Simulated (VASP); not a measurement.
# Mg2ZnSb2 (P3m1) in VASP: single point with BLYP

Aim: the single point of Mg2ZnSb2 with BLYP.

All numbers are computed with VASP 6.6.1; they aren't measurements. Logs are shortened: lines on timing, memory, paths and dates and some standing lists are left out, and cuts for length are marked.

**1. The cell of the first run**

Symmetry: P3m1, No. 156, trigonal system. The conventional cell has a = 4.437 Å, b = 4.437 Å, c = 7.265 Å, α = 90.00°, β = 90.00°, γ = 120.00°. Mg (site symmetry 3m) has 4 Sb at 2.78 to 2.81 Å and 3 Zn at 3.12 Å and 3 Mg at 3.70 Å within 3.7 Å. Mg (site symmetry 3m) has 6 Sb at 3.01 to 3.12 Å and 3 Mg at 3.70 Å and 3 Zn at 3.80 Å within 4.0 Å. Zn (site symmetry 3m) has 4 Sb at 2.76 to 2.88 Å and 3 Mg at 3.12 Å within 3.6 Å. Sb (site symmetry 3m) has 6 Mg at 2.78 to 3.01 Å and 1 Zn at 2.88 Å within 3.7 Å. Sb (site symmetry 3m) has 3 Zn at 2.76 Å and 4 Mg at 2.81 to 3.12 Å within 3.6 Å.

**2. Single point, BLYP**

INCAR reads:

```
SYSTEM = Mg2ZnSb2
AGGAC = 1.0
AGGAX = 1.0
ALDAC = 0.0
ALDAX = 1.0
ALGO = Normal
EDIFF = 1E-6
ENCUT = 600
GGA = B5
GGA_COMPAT = .FALSE.
ISIF = 2
ISMEAR = 0
LASPH = .TRUE.
LCHARG = .FALSE.
LREAL = .FALSE.
LWAVE = .FALSE.
NBANDS = 21
NELM = 120
PREC = Accurate
SIGMA = 0.01
```

KPOINTS reads:

```
k-points
0
G
  6 6 4
  0 0 0
```

POSCAR reads:

```
Mg2ZnSb2
1.0
    4.4372439500      0.0000000000      0.0000000000
   -2.2186219800      3.8427659900      0.0000000000
    0.0000000000      0.0000000000      7.2654785100
Mg Zn Sb
2 1 2
Direct
    0.3333333300      0.6666666700      0.3766980200
    0.6666666700      0.3333333300      0.0096923500
    0.0000000000      0.0000000000      0.6229933000
    0.0000000000      0.0000000000      0.2269483100
    0.3333333300      0.6666666700      0.7636670200
```

Potentials or basis: VASP PAW PBE potentials, release 64 (Mg, Zn, Sb).

Command:

```console
cat potpaw_PBE.64/Mg/POTCAR potpaw_PBE.64/Zn/POTCAR potpaw_PBE.64/Sb/POTCAR > POTCAR
mpirun -np 1 vasp_std > vasp.out
```

OUTCAR:

```text
SYSTEM = Mg2ZnSb2
   EDIFF = 1E-6
   ENCUT = 600
   GGA = B5
   ISIF = 2
   ISMEAR = 0
   LASPH = .TRUE.
   LREAL = .FALSE.
   NELM = 120
   PREC = Accurate

 ion  position               nearest neighbor table
   1  0.333  0.667  0.377-   4 2.78   4 2.78   4 2.78   5 2.81   3 3.12   3 3.12   3 3.12
   2  0.667  0.333  0.010-   4 3.01   4 3.01   4 3.01   5 3.12   5 3.12   5 3.12
   3  0.000  0.000  0.623-   5 2.76   5 2.76   5 2.76   4 2.88   1 3.12   1 3.12   1 3.12
   4  0.000  0.000  0.227-   1 2.78   1 2.78   1 2.78   3 2.88   2 3.01   2 3.01   2 3.01
   5  0.333  0.667  0.764-   3 2.76   3 2.76   3 2.76   1 2.81   2 3.12   2 3.12   2 3.12

  LATTYP: Found a hexagonal cell.
 ALAT       =     4.4372439500
 C/A-ratio  =     1.6373854113

  Lattice vectors:

 A1 = (   4.4372439500,   0.0000000000,   0.0000000000)
 A2 = (  -2.2186219800,   3.8427659900,   0.0000000000)
 A3 = (   0.0000000000,   0.0000000000,   7.2654785100)

Analysis of symmetry for initial positions (statically):
=====================================================================
 Subroutine PRICEL returns:
 Original cell was already a primitive cell.

 Routine SETGRP: Setting up the symmetry group for a
 hexagonal supercell.

 Subroutine GETGRP returns: Found  6 space group operations
 (whereof  6 operations were pure point group operations)
 out of a pool of 24 trial point group operations.

The static configuration has the point symmetry C_3v.

Analysis of symmetry for dynamics (positions and initial velocities):
=====================================================================
 Subroutine PRICEL returns:
 Original cell was already a primitive cell.

 Routine SETGRP: Setting up the symmetry group for a
 hexagonal supercell.

 Subroutine GETGRP returns: Found  6 space group operations
 (whereof  6 operations were pure point group operations)
 out of a pool of 24 trial point group operations.

The dynamic configuration has the point symmetry C_3v.

 Subroutine INISYM returns: Found  6 space group operations
 (whereof  6 operations are pure point group operations),
 and found     1 'primitive' translations

----------------------------------------------------------------------------------------

                                     Primitive cell
[... 93 lines left out ...]
   LASPH  =      T    aspherical Exc in radial PAW
   ENCUT  =  600.0 eV  44.10 Ry    6.64 a.u.   8.86  8.86 14.51*2*pi/ulx,y,z
   NELM   =    120;   NELMIN=  2; NELMDL= -5     # of ELM steps
   EDIFF  = 0.1E-05   stopping-criterion for ELM
   LREAL  =      F    real-space projection
   EDIFFG = 0.1E-04   stopping-criterion for IOM
   NSW    =      0    number of steps for IOM
   IBRION =     -1    ionic relax: 0-MD 1-quasi-New 2-CG
   NFREE  =      0    steps in history (QN), initial steepest desc. (CG)
   ISIF   =      2    stress and relaxation
   ISYM   =      2    0-nonsym 1-usesym 2-fastsym
   POTIM  = 0.5000    time-step for ionic-motion
   TEBEG  =    0.0;   TEEND  =   0.0 temperature during run
   PSTRESS=    0.0 pullay stress
   NELECT =      26.0000    total number of electrons
   NUPDOWN=      -1.0000    fix difference up-down
   EMIN   =  10.00;   EMAX   =-10.00  energy-range for DOS
   EFERMI =   0.00;   METHOD = LEGACY
   ISMEAR =     0;   SIGMA  =   0.01  broadening in eV -4-tet -1-fermi 0-gaus
   EFERMI_NEDOS =   21; number of points for ismear=-14 and -15
   IALGO  =     38    algorithm
   IMIX   =      4    mixing-type and parameters
     AMIX     =   0.40;   BMIX     =  1.00
     AMIX_MAG =   1.60;   BMIX_MAG =  1.00
  volume/ion in A,a.u.               =      24.78       167.20
  Fermi-wavevector in a.u.,A,eV,Ry     =   0.972879  1.838475 12.877824  0.946493
  Thomas-Fermi vector in A             =   2.103213
   LORBIT       =      0    0 simple, 1 ext, 2 COOP (PROOUT), +10 PAW based schemes
   GGA     = B5    functional components
   LHFCALC =     F    Hartree Fock is set to
   AEXX    =    0.0000 exact exchange contribution
   IVDW    =     0    specifies the selected vdW correction
   LEPSILON=     F    determine dielectric tensor
   LRPA    =     F    only Hartree local field effects (RPA)
 non-spin polarized calculation
 Gauss-broadening in eV      SIGMA  =   0.01
  energy-cutoff  :      600.00
  volume of cell :      123.89
 maximum number of plane-waves:      4170
   NGX = 17   NGY = 17   NGZ = 29

 number of electron      25.9999990 magnetization

 Free energy of the ion-electron system (eV)
  ---------------------------------------------------
  ext. energy  EPLUGINS =         0.00000000
  ---------------------------------------------------
  free energy    TOTEN  =       -10.27852783 eV

  energy without entropy =      -10.27830760  energy(sigma->0) =      -10.27841771

 E-fermi :   5.0563     XC(G=0):  -8.5945

 val. band max:        5.0549215193   @ k =   0.0000   0.0000   0.0000
 cond. band min:       5.0644866003   @ k =   0.0000   0.3333   0.2500
 fundamental gap:      0.0095650810
 Fermi energy:         5.0562877386

 k-point     1 :       0.0000    0.0000    0.0000
  band No.  band energies     occupation
      1      -5.6225      2.00000
      2      -4.4082      2.00000
      3      -2.4522      2.00000
      4      -2.4522      2.00000
      5      -2.3647      2.00000
      6      -2.3647      2.00000
[... 565 lines left out ...]
     20      10.7256      0.00000
     21      11.2561      0.00000

------------------------ aborting loop because EDIFF is reached ----------------------------------------

  FORCE on cell =-STRESS in cart. coord.  units (eV):
  Direction    XX          YY          ZZ          XY          YZ          ZX
  --------------------------------------------------------------------------------------
  -------------------------------------------------------------------------------------
  Total        2.8583710      2.8583710      2.9533062     -0.0000000      0.0000000     -0.0000000
  in kB       36.9664470     36.9664472     38.1942154     -0.0000000      0.0000000     -0.0000000
  external PRESSURE =      37.3757032 kB  Pullay stress =       0.0000000 kB

 VOLUME and BASIS-vectors are now :
 -----------------------------------------------------------------------------
  energy-cutoff  :      600.00
  volume of cell :      123.89
      direct lattice vectors                 reciprocal lattice vectors
     4.437243950  0.000000000  0.000000000     0.225365117  0.130114611  0.000000000
    -2.218621980  3.842765990  0.000000000     0.000000000  0.260229221  0.000000000
     0.000000000  0.000000000  7.265478510     0.000000000  0.000000000  0.137637184

 POSITION                                       TOTAL-FORCE (eV/Angst)
 -----------------------------------------------------------------------------------
     -0.00000      2.56184      2.73689        -0.000000      0.000000     -0.010070
      2.21862      1.28092      0.07042        -0.000000      0.000000      0.007454
      0.00000      0.00000      4.52634         0.000000     -0.000000     -0.042407
      0.00000      0.00000      1.64889        -0.000000      0.000000     -0.183034
     -0.00000      2.56184      5.54841        -0.000000     -0.000000      0.228058
 -----------------------------------------------------------------------------------
    total drift:                                0.000002     -0.000001     -0.001582

  FREE ENERGIE OF THE ION-ELECTRON SYSTEM (eV)
  ---------------------------------------------------
  free  energy   TOTEN  =       -10.2785278331 eV

  energy  without entropy=      -10.2783075950  energy(sigma->0) =      -10.27841771
```

OSZICAR:

```text
N       E                     dE             d eps       ncg     rms          rms(c)
DAV:   1     0.126302986054E+03    0.12630E+03   -0.10954E+04  1008   0.122E+03
DAV:   2    -0.181117575624E+01   -0.12811E+03   -0.12349E+03  1111   0.244E+02
DAV:   3    -0.107991419706E+02   -0.89880E+01   -0.88521E+01  1226   0.649E+01
DAV:   4    -0.109421911324E+02   -0.14305E+00   -0.14297E+00  1212   0.820E+00
DAV:   5    -0.109443608283E+02   -0.21697E-02   -0.21697E-02  1290   0.104E+00    0.486E+00
DAV:   6    -0.103378952300E+02    0.60647E+00   -0.15070E+00  1370   0.196E+01    0.317E+00
DAV:   7    -0.102706889050E+02    0.67206E-01   -0.54116E-01  1163   0.500E+00    0.163E+00
DAV:   8    -0.102775535450E+02   -0.68646E-02   -0.33798E-02  1228   0.131E+00    0.782E-01
DAV:   9    -0.102784834481E+02   -0.92990E-03   -0.99184E-03  1078   0.556E-01    0.746E-02
DAV:  10    -0.102784718259E+02    0.11622E-04   -0.57839E-04  1168   0.176E-01    0.711E-02
DAV:  11    -0.102784918317E+02   -0.20006E-04   -0.66513E-05  1190   0.426E-02    0.356E-02
DAV:  12    -0.102785281827E+02   -0.36351E-04   -0.59359E-05  1078   0.489E-02    0.156E-02
DAV:  13    -0.102785278331E+02    0.34967E-06   -0.17176E-06  1094   0.119E-02
   1 F= -.10278528E+02 E0= -.10278418E+02  d E =-.220238E-03
```

stdout:

```text
POSCAR found type information on POSCAR MgZnSb
 POSCAR found :  3 types and       5 ions
 scaLAPACK will be used
 -----------------------------------------------------------------------------
|                                                                             |
|                                                                             |
|     You enforced a specific xc type in the INCAR file but a different       |
|     I HOPE YOU KNOW WHAT YOU ARE DOING!                                     |
|                                                                             |
 -----------------------------------------------------------------------------

 LDA part: xc-table for (Slater(with rela. corr.)+VWN5), standard interpolation
 POSCAR, INCAR and KPOINTS ok, starting setup
 FFT: planning ... GRIDC
 FFT: planning ... GRID_SOFT
 FFT: planning ... GRID
 WAVECAR not read
 entering main loop
```

Run time: 1.8 min. Hardware: 1 thread of Intel Xeon 8481C, shared host; peak memory 0.31 GiB.

What came out:

```yaml
Free_energy: -10.2785 eV
Pressure: 3.7 GPa
Largest_force: 0.228 eV/Å
Band_gap_on_the_k_mesh: 0.01 eV (least direct gap 0.59 eV)
```

Forces on the atoms (eV/Å):
```
Mg   0.000  0.000 -0.010
Mg   0.000  0.000  0.007
Zn   0.000  0.000 -0.042
Sb   0.000  0.000 -0.183
Sb   0.000  0.000  0.228
```

Levels at points of the mesh, in eV from the valence-band top:
```tsv
k point	band 9	band 10	band 11	band 12	band 13	band 14	band 15	band 16	band 17	band 18
(0.00, 0.00, 0.00)	-0.92	-0.92	-0.06	0.00	0.00	0.59	1.64	3.31	3.31	3.66
(0.50, 0.00, 0.00)	-4.20	-3.43	-2.34	-2.25	-0.78	0.37	2.01	2.50	3.05	4.50
(0.00, 0.00, 0.50)	-2.98	-0.70	-0.70	-0.25	-0.25	1.14	2.26	2.94	2.94	3.90
(0.50, 0.00, 0.50)	-4.80	-1.93	-1.73	-1.61	-1.54	0.01	1.34	1.71	2.62	4.82
```

Caveat: the cell stands under pressure; semilocal functionals underestimate gaps, and a narrow one can read as zero; the PAW data sets were made with another functional, which shifts forces and pressure a little; spin-orbit coupling is left out, which moves the levels of the heavy elements. A k mesh can miss the band edges.
